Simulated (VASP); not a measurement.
# BN: convergence, excitations by TDDFT

BN, F-43m (no. 216), 2 atoms in the cell. PBE, TDDFT by the Casida equation; PAW potentials N_GW, B_GW (PBE set). VASP 6.6.1.

Wanted: first bright excitation within 0.05 eV; spectrum broadened by 0.3 eV (imaginary part of ε) within 12 %.

Kernel: local xc kernel.

POSCAR:
```
BN
1.0
    0.0000000000      1.8130010000      1.8130010000
    1.8130010000      0.0000000000      1.8130010000
    1.8130010000      1.8130010000      0.0000000000
N B
1 1
Direct
    0.2500000000      0.2500000000      0.2500000000
    0.0000000000      0.0000000000      0.0000000000
```

The series start from Conduction bands in the pairs: 4; Valence bands in the pairs: 3; Largest pair energy, which also ends the spectrum (eV): 25; Cutoff of the response function (eV): 150; Grid for exchange-like terms: Normal; k mesh: 6 × 6 × 6. Each series keeps the choices made before it, and each single choice may use up half of a tolerance. Times cover all steps of a run.

## Conduction bands in the pairs

| Conduction bands in the pairs | First bright excitation (eV) | Spectrum broadened by 0.3 eV (imaginary part of ε), largest deviation against the largest value | Time (s) |
|---|---|---|---|
| 1 | 8.778 | 48 % | 6.1 |
| 2 | 8.778 | 22 % | 8.9 |
| 4 | 8.780 | 0.44 % | 18 |
| 8 (reference) | 8.780 | 0 % | 31 |

Chosen: 4, the loosest value from which every tighter one stays within half of the tolerance.

## Valence bands in the pairs

| Valence bands in the pairs | First bright excitation (eV) | Spectrum broadened by 0.3 eV (imaginary part of ε), largest deviation against the largest value | Time (s) |
|---|---|---|---|
| 1 | 8.778 | 37 % | 7.3 |
| 2 | 8.778 | 6.9 % | 11 |
| 3 | 8.780 | 0.087 % | 18 |
| 4 (reference) | 8.780 | 0 % | 21 |

Chosen: 3.

## Largest pair energy, which also ends the spectrum (eV)

| Largest pair energy, which also ends the spectrum (eV) | First bright excitation (eV) | Spectrum broadened by 0.3 eV (imaginary part of ε), largest deviation against the largest value | Time (s) |
|---|---|---|---|
| 9 | 8.781 | 100 % | 2.5 |
| 13 | 8.780 | 57 % | 9.7 |
| 18 | 8.780 | 15 % | 14 |
| 25 (reference) | 8.780 | 0 % | 18 |

Chosen: 25; the next looser run is off by more than half of the tolerance, so convergence isn't shown beyond this value.

## Cutoff of the response function (eV)

| Cutoff of the response function (eV) | First bright excitation (eV) | Spectrum broadened by 0.3 eV (imaginary part of ε), largest deviation against the largest value | Time (s) |
|---|---|---|---|
| 40 | 8.779 | 1.7 % | 18 |
| 80 | 8.780 | 1.7 % | 18 |
| 150 (reference) | 8.780 | 0 % | 18 |

Chosen: 40.

## Grid for exchange-like terms

| Grid for exchange-like terms | First bright excitation (eV) | Spectrum broadened by 0.3 eV (imaginary part of ε), largest deviation against the largest value | Time (s) |
|---|---|---|---|
| Normal | 8.779 | 0 % | 18 |
| Fast | 8.779 | 0.0073 % | 14 |

Chosen: Normal; no other choice that stays within half of the tolerance saves 30 % of the time.

## k mesh

| k mesh | First bright excitation (eV) | Spectrum broadened by 0.3 eV (imaginary part of ε), largest deviation against the largest value | Time (s) |
|---|---|---|---|
| 4 × 4 × 4 | 8.758 | 91 % | 3.3 |
| 6 × 6 × 6 | 8.779 | 37 % | 18 |
| 8 × 8 × 8 (reference) | 8.780 | 0 % | 140 |

Chosen: 8 × 8 × 8; the next looser run is off by more than half of the tolerance, so convergence isn't shown beyond this value.

## All choices together

| Input | First bright excitation (eV) | Spectrum broadened by 0.3 eV (imaginary part of ε), largest deviation against the largest value | Time (s) |
|---|---|---|---|
| default band counts on the coarsest mesh (naive) | 8.762 | 98 % | 3.7 |
| chosen settings | 8.780 | 2.2 % | 140 |
| reference settings throughout | 8.780 | 0 % | 278 |

The chosen settings stay within the tolerance of the reference run, but the reference itself isn't shown to be converged in: Largest pair energy, which also ends the spectrum (eV), k mesh.

## The input

INCAR.step1:
```
  PREC = Accurate
  ENCUT = 420
  ISMEAR = 0
  SIGMA = 0.02
  EDIFF = 1E-7
  LASPH = T
  KPAR = 4
  LWAVE = T
  LCHARG = F
  LOPTICS = T
  ALGO = Normal
  NBANDS = 16
  NEDOS = 2000
  CSHIFT = 0.1
  GGA = PE
```

INCAR.step2:
```
  PREC = Accurate
  ENCUT = 420
  ISMEAR = 0
  SIGMA = 0.02
  EDIFF = 1E-7
  LASPH = T
  KPAR = 4
  LWAVE = F
  LCHARG = F
  ALGO = TDHF
  NBANDS = 16
  NBANDSO = 3
  NBANDSV = 4
  IBSE = 2
  NBSEEIG = 4
  LHARTREE = T
  LADDER = F
  LFXC = T
  ENCUTGW = 40
  GGA = PE
  PRECFOCK = Normal
  ANTIRES = 0
  OMEGAMAX = 25
  CSHIFT = 0.15
  NOMEGA = 1000
  ISTART = 1
```

KPOINTS:
```
Automatic mesh
0
Gamma
  8 8 8
  0 0 0
```

Commands (each step's output is kept before the next begins):
```
cat potpaw_PBE.64/N_GW/POTCAR potpaw_PBE.64/B_GW/POTCAR > POTCAR
cp INCAR.step1 INCAR
mpirun -np 4 vasp_std > vasp.out
cp INCAR.step2 INCAR
mpirun -np 4 vasp_std > vasp.out
```

Limits: The 8×8×8 mesh is coarse for a spectrum: peaks stand apart that a denser mesh merges; the pairs hold 3 valence and 4 conduction bands, and what lies beyond is missing from ε.

The chosen input took VASP 6.6.1 140 s on 4 cores (AMD EPYC 7R13 (Zen 3)), a shared host.

## An input that fails: more empty bands than computed

VASP's message: The number of conduction bands in the BSE kernel exeeds NBANDS.Reduce NBANDSV or redo the preceeding steps with larger NBANDS.

Changes against the starting input:
```
(step 2)
- NBANDSV = 4
+ NBANDSV = 400
```
